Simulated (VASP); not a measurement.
# TeRh (P6_3/mmc) in VASP: notebook

Runs on TeRh. Level: PBEsol. Tasks: single point.

Program: VASP 6.6.1. These are calculated values, not measurements. Logs are shortened: lines on timing, memory, paths and dates and some standing lists are left out, and cuts for length are marked.

## Step 1: The cell of the first run

The structure is hexagonal, space group P6_3/mmc (No. 194). The conventional cell has a = 4.298 Å, b = 4.298 Å, c = 4.878 Å, α = 90.00°, β = 90.00°, γ = 120.00°. Within 3.6 Å of Te (site symmetry -6m2) lie 6 Rh at 2.76 Å and 6 Te at 3.48 Å. Rh (site symmetry -3m) has 2 Rh at 2.44 Å and 6 Te at 2.76 Å within 3.2 Å.

## Step 2: Single point, PBEsol

File INCAR:

```
SYSTEM = TeRh
  PREC = Accurate
  ENCUT = 520
  EDIFF = 1E-7
  ISMEAR = 0
  SIGMA = 0.15
  LREAL = .FALSE.
  LASPH = .TRUE.
  NELM = 80
  ALGO = Normal
  ISIF = 2
  LWAVE = .FALSE.
  LCHARG = .FALSE.
  GGA = PS
  NBANDS = 29
```

File KPOINTS:

```
regular mesh
0
G
  18 18 10
  0 0 0
```

File POSCAR:

```
TeRh
1.0
    4.2980965717      0.0000000000      0.0000000000
   -2.1490482859      3.7222608190      0.0000000000
    0.0000000000      0.0000000000      4.8776401382
Te Rh
2 2
Direct
    0.3333333333      0.6666666667      0.2500000000
    0.6666666667      0.3333333333      0.7500000000
    0.0000000000      0.0000000000      0.0000000000
    0.0000000000      0.0000000000      0.5000000000
```

Potentials or basis: VASP PAW PBE potentials, release 64 (Te, Rh_pv).

Run with:

```sh
$ cat potpaw_PBE.64/Te/POTCAR potpaw_PBE.64/Rh_pv/POTCAR > POTCAR
$ mpirun -np 1 vasp_std > vasp.out
```

OUTCAR:

```text
SYSTEM = TeRh
   PREC = Accurate
   ENCUT = 520
   EDIFF = 1E-7
   ISMEAR = 0
   LREAL = .FALSE.
   LASPH = .TRUE.
   NELM = 80
   ISIF = 2
   GGA = PS

 ion  position               nearest neighbor table
   1  0.333  0.667  0.250-   3 2.76   4 2.76   3 2.76   4 2.76   3 2.76   4 2.76   2 3.48   2 3.48
                             2 3.48   2 3.48   2 3.48   2 3.48
   2  0.667  0.333  0.750-   3 2.76   4 2.76   3 2.76   4 2.76   3 2.76   4 2.76   1 3.48   1 3.48
                             1 3.48   1 3.48   1 3.48   1 3.48
   3  0.000  0.000  0.000-   4 2.44   4 2.44   1 2.76   2 2.76   2 2.76   1 2.76   2 2.76   1 2.76

   4  0.000  0.000  0.500-   3 2.44   3 2.44   1 2.76   2 2.76   2 2.76   1 2.76   2 2.76   1 2.76

  LATTYP: Found a hexagonal cell.
 ALAT       =     4.2980965717
 C/A-ratio  =     1.1348372604

  Lattice vectors:

 A1 = (   4.2980965717,   0.0000000000,   0.0000000000)
 A2 = (  -2.1490482859,   3.7222608190,   0.0000000000)
 A3 = (   0.0000000000,   0.0000000000,   4.8776401382)

Analysis of symmetry for initial positions (statically):
=====================================================================
 Subroutine PRICEL returns:
 Original cell was already a primitive cell.

 Routine SETGRP: Setting up the symmetry group for a
 hexagonal supercell.

 Subroutine GETGRP returns: Found 24 space group operations
 (whereof 12 operations were pure point group operations)
 out of a pool of 24 trial point group operations.

The static configuration has the point symmetry D_3d.
 The point group associated with its full space group is D_6h.

Analysis of symmetry for dynamics (positions and initial velocities):
=====================================================================
 Subroutine PRICEL returns:
 Original cell was already a primitive cell.

 Routine SETGRP: Setting up the symmetry group for a
 hexagonal supercell.

 Subroutine GETGRP returns: Found 24 space group operations
 (whereof 12 operations were pure point group operations)
 out of a pool of 24 trial point group operations.

The dynamic configuration has the point symmetry D_3d.
 The point group associated with its full space group is D_6h.

 Subroutine INISYM returns: Found 24 space group operations
 (whereof 12 operations are pure point group operations),
 and found     1 'primitive' translations

----------------------------------------------------------------------------------------

                                     Primitive cell

  volume of cell :      78.0356

  direct lattice vectors                    reciprocal lattice vectors
     4.298096572  0.000000000  0.000000000     0.232661129  0.134326965  0.000000000
    -2.149048286  3.722260819  0.000000000     0.000000000  0.268653931  0.000000000
     0.000000000  0.000000000  4.877640138     0.000000000  0.000000000  0.205017175

  length of vectors
     4.298096572  4.298096572  4.877640138     0.268653931  0.268653931  0.205017175

  position of ions in fractional coordinates (direct lattice)
     0.333333333  0.666666667  0.250000000
     0.666666667  0.333333333  0.750000000
     0.000000000  0.000000000  0.000000000
     0.000000000  0.000000000  0.500000000

  ion indices of the primitive-cell ions
   primitive index   ion index
                 1           1
                 2           2
                 3           3
                 4           4

----------------------------------------------------------------------------------------

 KPOINTS: regular mesh

Automatic generation of k-mesh.
 Grid dimensions read from file:
 generate k-points for:   18   18   10

 Generating k-lattice:

  Cartesian coordinates                     Fractional coordinates (reciprocal lattice)
     0.012925618  0.007462609  0.000000000     0.055555556  0.000000000  0.000000000
     0.000000000  0.014925218  0.000000000     0.000000000  0.055555556  0.000000000
     0.000000000  0.000000000  0.020501717     0.000000000  0.000000000  0.100000000

  Length of vectors
     0.014925218  0.014925218  0.020501717

  Shift w.r.t. Gamma in fractional coordinates (k-lattice)
     0.000000000  0.000000000  0.000000000

 Subroutine IBZKPT returns following result:
 ===========================================

 Found    222 irreducible k-points:

 Following reciprocal coordinates:
            Coordinates               Weight
  0.000000  0.000000  0.000000      1.000000
  0.055556  0.000000  0.000000      6.000000
  0.111111  0.000000  0.000000      6.000000
  0.166667  0.000000  0.000000      6.000000
  0.222222  0.000000  0.000000      6.000000
  0.277778  0.000000  0.000000      6.000000
[... 16 lines left out ...]
  0.333333  0.111111  0.000000     12.000000
  0.388889  0.111111  0.000000     12.000000
 [... further k-points ...]
   k-points           NKPTS =    222   k-points in BZ     NKDIM =    222   number of bands    NBANDS=     29
   number of dos      NEDOS =    301   number of ions     NIONS =      4
   total plane-waves  NPLWV =  36864
   dimension x,y,z NGX =    32 NGY =   32 NGZ =   36
   dimension x,y,z NGXF=    64 NGYF=   64 NGZF=   72
   ions per type =               2   2
   NGX,Y,Z   is equivalent  to a cutoff of  12.38, 12.38, 12.27 a.u.
   NGXF,Y,Z  is equivalent  to a cutoff of  24.75, 24.75, 24.54 a.u.
 SYSTEM =  TeRh
   PREC   = accura    normal or accurate (medium, high low for compatibility)
   ISTART =      0    job   : 0-new  1-cont  2-samecut
   ICHARG =      2    charge: 1-file 2-atom 10-const
   ISPIN  =      1    spin polarized calculation?
   LNONCOLLINEAR =      F non collinear calculations
   LSORBIT =      F    spin-orbit coupling
   LASPH  =      T    aspherical Exc in radial PAW
   ENCUT  =  520.0 eV  38.22 Ry    6.18 a.u.   7.99  7.99  9.07*2*pi/ulx,y,z
   NELM   =     80;   NELMIN=  2; NELMDL= -5     # of ELM steps
   EDIFF  = 0.1E-06   stopping-criterion for ELM
   LREAL  =      F    real-space projection
   EDIFFG = 0.1E-05   stopping-criterion for IOM
   NSW    =      0    number of steps for IOM
   IBRION =     -1    ionic relax: 0-MD 1-quasi-New 2-CG
   NFREE  =      0    steps in history (QN), initial steepest desc. (CG)
   ISIF   =      2    stress and relaxation
   ISYM   =      2    0-nonsym 1-usesym 2-fastsym
   POTIM  = 0.5000    time-step for ionic-motion
   TEBEG  =    0.0;   TEEND  =   0.0 temperature during run
   PSTRESS=    0.0 pullay stress
   NELECT =      42.0000    total number of electrons
   NUPDOWN=      -1.0000    fix difference up-down
   EMIN   =  10.00;   EMAX   =-10.00  energy-range for DOS
   EFERMI =   0.00;   METHOD = LEGACY
   ISMEAR =     0;   SIGMA  =   0.15  broadening in eV -4-tet -1-fermi 0-gaus
   EFERMI_NEDOS =   21; number of points for ismear=-14 and -15
   IALGO  =     38    algorithm
   IMIX   =      4    mixing-type and parameters
     AMIX     =   0.40;   BMIX     =  1.00
     AMIX_MAG =   1.60;   BMIX_MAG =  1.00
  volume/ion in A,a.u.               =      19.51       131.65
  Fermi-wavevector in a.u.,A,eV,Ry     =   1.331661  2.516474 24.127498  1.773321
  Thomas-Fermi vector in A             =   2.460655
   LORBIT       =      0    0 simple, 1 ext, 2 COOP (PROOUT), +10 PAW based schemes
   GGA     = PS    functional components
   LHFCALC =     F    Hartree Fock is set to
   AEXX    =    0.0000 exact exchange contribution
   IVDW    =     0    specifies the selected vdW correction
   LEPSILON=     F    determine dielectric tensor
   LRPA    =     F    only Hartree local field effects (RPA)
 non-spin polarized calculation
 Gauss-broadening in eV      SIGMA  =   0.15
  energy-cutoff  :      520.00
  volume of cell :       78.04
 maximum number of plane-waves:      2130
 NGX is ok and might be reduce to    32
   NGX = 15   NGY = 15   NGZ = 19

 number of electron      42.0000013 magnetization

 Free energy of the ion-electron system (eV)
  ---------------------------------------------------
  ext. energy  EPLUGINS =         0.00000000
  ---------------------------------------------------
  free energy    TOTEN  =       -23.52036045 eV

  energy without entropy =      -23.46219258  energy(sigma->0) =      -23.49127652

 E-fermi :  10.3909     XC(G=0): -11.8269

 val. band max:       10.3876253427   @ k =   0.1111   0.0000   0.1000
 cond. band min:      10.3916953612   @ k =   0.0556   0.0556   0.1000
 fundamental gap:      0.0040700185
 Fermi energy:        10.3908879565

 k-point     1 :       0.0000    0.0000    0.0000
  band No.  band energies     occupation
      1     -36.3300      2.00000
      2     -35.8057      2.00000
      3     -35.8057      2.00000
      4     -35.6904      2.00000
      5     -35.6904      2.00000
      6     -35.3219      2.00000
[... 21 lines left out ...]
     28      15.3722      0.00000
     29      18.7378      0.00000

 k-point     2 :       0.0556    0.0000    0.0000
  band No.  band energies     occupation
      1     -36.3300      2.00000
      2     -35.8059      2.00000
      3     -35.8058      2.00000
      4     -35.6905      2.00000
      5     -35.6904      2.00000
      6     -35.3219      2.00000
[... 21 lines left out ...]
     28      15.4944      0.00000
     29      18.4157      0.00000

 k-point     3 :       0.1111    0.0000    0.0000
  band No.  band energies     occupation
      1     -36.3299      2.00000
      2     -35.8063      2.00000
      3     -35.8059      2.00000
      4     -35.6907      2.00000
      5     -35.6904      2.00000
      6     -35.3218      2.00000
[... 21 lines left out ...]
     28      15.8269      0.00000
     29      17.8769      0.00000

 k-point     4 :       0.1667    0.0000    0.0000
  band No.  band energies     occupation
      1     -36.3298      2.00000
      2     -35.8069      2.00000
      3     -35.8061      2.00000
      4     -35.6910      2.00000
      5     -35.6905      2.00000
      6     -35.3218      2.00000
[... 597 lines left out ...]
     28      16.7048      0.00000
     29      17.9036      0.00000

 k-point    23 :       0.3333    0.1111    0.0000
  band No.  band energies     occupation
      1     -36.3292      2.00000
      2     -35.8097      2.00000
      3     -35.8072      2.00000
      4     -35.6925      2.00000
      5     -35.6909      2.00000
      6     -35.3216      2.00000
[... 21 lines left out ...]
     28      16.6624      0.00000
     29      18.1623      0.00000

 k-point    24 :       0.3889    0.1111    0.0000
  band No.  band energies     occupation
      1     -36.3291      2.00000
      2     -35.8101      2.00000
      3     -35.8073      2.00000
      4     -35.6927      2.00000
      5     -35.6909      2.00000
      6     -35.3216      2.00000
[... 21 lines left out ...]
     28      17.3806      0.00000
     29      18.3536      0.00000

 [... further k-points ...]

------------------------ aborting loop because EDIFF is reached ----------------------------------------

  FORCE on cell =-STRESS in cart. coord.  units (eV):
  Direction    XX          YY          ZZ          XY          YZ          ZX
  --------------------------------------------------------------------------------------
  -------------------------------------------------------------------------------------
  Total       -2.3542938     -2.3542938     13.7341321      0.0000000     -0.0000000      0.0000000
  in kB      -48.3368688    -48.3368688    281.9804993      0.0000000     -0.0000000      0.0000000
  external PRESSURE =      61.7689205 kB  Pullay stress =       0.0000000 kB

 VOLUME and BASIS-vectors are now :
 -----------------------------------------------------------------------------
  energy-cutoff  :      520.00
  volume of cell :       78.04
      direct lattice vectors                 reciprocal lattice vectors
     4.298096572  0.000000000  0.000000000     0.232661129  0.134326965  0.000000000
    -2.149048286  3.722260819  0.000000000     0.000000000  0.268653931  0.000000000
     0.000000000  0.000000000  4.877640138     0.000000000  0.000000000  0.205017175

 POSITION                                       TOTAL-FORCE (eV/Angst)
 -----------------------------------------------------------------------------------
     -0.00000      2.48151      1.21941        -0.000000     -0.000000      0.000000
      2.14905      1.24075      3.65823         0.000000      0.000000      0.000000
      0.00000      0.00000      0.00000         0.000000      0.000000      0.000000
      0.00000      0.00000      2.43882         0.000000      0.000000      0.000000
 -----------------------------------------------------------------------------------
    total drift:                               -0.000000      0.000000     -0.000000

  FREE ENERGIE OF THE ION-ELECTRON SYSTEM (eV)
  ---------------------------------------------------
  free  energy   TOTEN  =       -23.5203604534 eV

  energy  without entropy=      -23.4621925772  energy(sigma->0) =      -23.49127652
```

It took 3.2 min on 1 thread of Intel Xeon Platinum 8559C (Emerald Rapids), shared host; peak memory 0.5 GiB.

Results:

| Quantity | Value |
| --- | --- |
| Free energy | -23.5204 eV |
| Pressure | 6.2 GPa |
| Band gap on the k mesh | zero (bands 21 and 22 overlap by 2.75 eV) |

Caveat: the stress differs along the axes, from -5 to 28 GPa; the PAW data sets were made with another functional, which shifts forces and pressure a little; spin-orbit coupling is left out, which moves the levels of the heavy elements.

## Step 3: Single point, PBEsol

File INCAR:

```
ALGO = Normal
EDIFF = 1E-6
ENCUT = 520
GGA = PS
ISIF = 2
ISMEAR = 0
LASPH = T
LCHARG = F
LREAL = F
LWAVE = F
NBANDS = 29
NELM = 80
PREC = Accurate
SIGMA = 0.15
```

File KPOINTS:

```
k-points
0
Gamma
  18 18 10
```

File POSCAR:

```
TeRh
1.0
    3.6558781650      0.0000000000      0.0000000000
   -1.8279390825      3.1660833640      0.0000000000
    0.0000000000      0.0000000000      6.7418434866
Te Rh
2 2
Direct
    0.3333333333      0.6666666667      0.2500000000
    0.6666666667      0.3333333333      0.7500000000
    0.0000000000      0.0000000000      0.0000000000
    0.0000000000      0.0000000000      0.5000000000
```

Potentials or basis: VASP PAW PBE potentials, release 64 (Te, Rh_pv).

Run with:

```sh
$ cat potpaw_PBE.64/Te/POTCAR potpaw_PBE.64/Rh_pv/POTCAR > POTCAR
$ mpirun -np 1 vasp_std > vasp.out
```

It took 4.4 min on 1 thread of Intel Xeon Platinum 8559C (Emerald Rapids), shared host; peak memory 0.52 GiB.

The run converged. Its results:

- Free energy: -23.9298 eV
- Pressure: -0.3 GPa
- Band gap on the k mesh: zero (bands 21 and 22 overlap by 2.62 eV)

Stress tensor (GPa, compression positive):
```
 3.40  0.00  0.00
 0.00  3.40  0.00
 0.00  0.00 -7.56
```

Levels at points of the mesh, in eV from the Fermi level:
```tsv
k point	band 18	band 19	band 20	band 21	band 22	band 23	band 24	band 25
(0.00, 0.00, 0.00)	-1.95	-1.43	-0.98	-0.03	-0.03	3.34	3.34	4.27
(0.50, 0.00, 0.00)	-1.55	-1.38	-1.14	-1.13	0.09	0.95	3.14	3.82
(0.00, 0.00, 0.50)	-2.33	-1.80	-1.80	1.86	1.86	1.86	1.86	5.51
(0.50, 0.00, 0.50)	-1.48	-1.13	-1.13	0.56	0.56	1.47	1.47	2.44
```

Caveat: the stress differs along the axes, from -8 to 3 GPa; the PAW data sets were made with another functional, which shifts forces and pressure a little; spin-orbit coupling is left out, which moves the levels of the heavy elements.
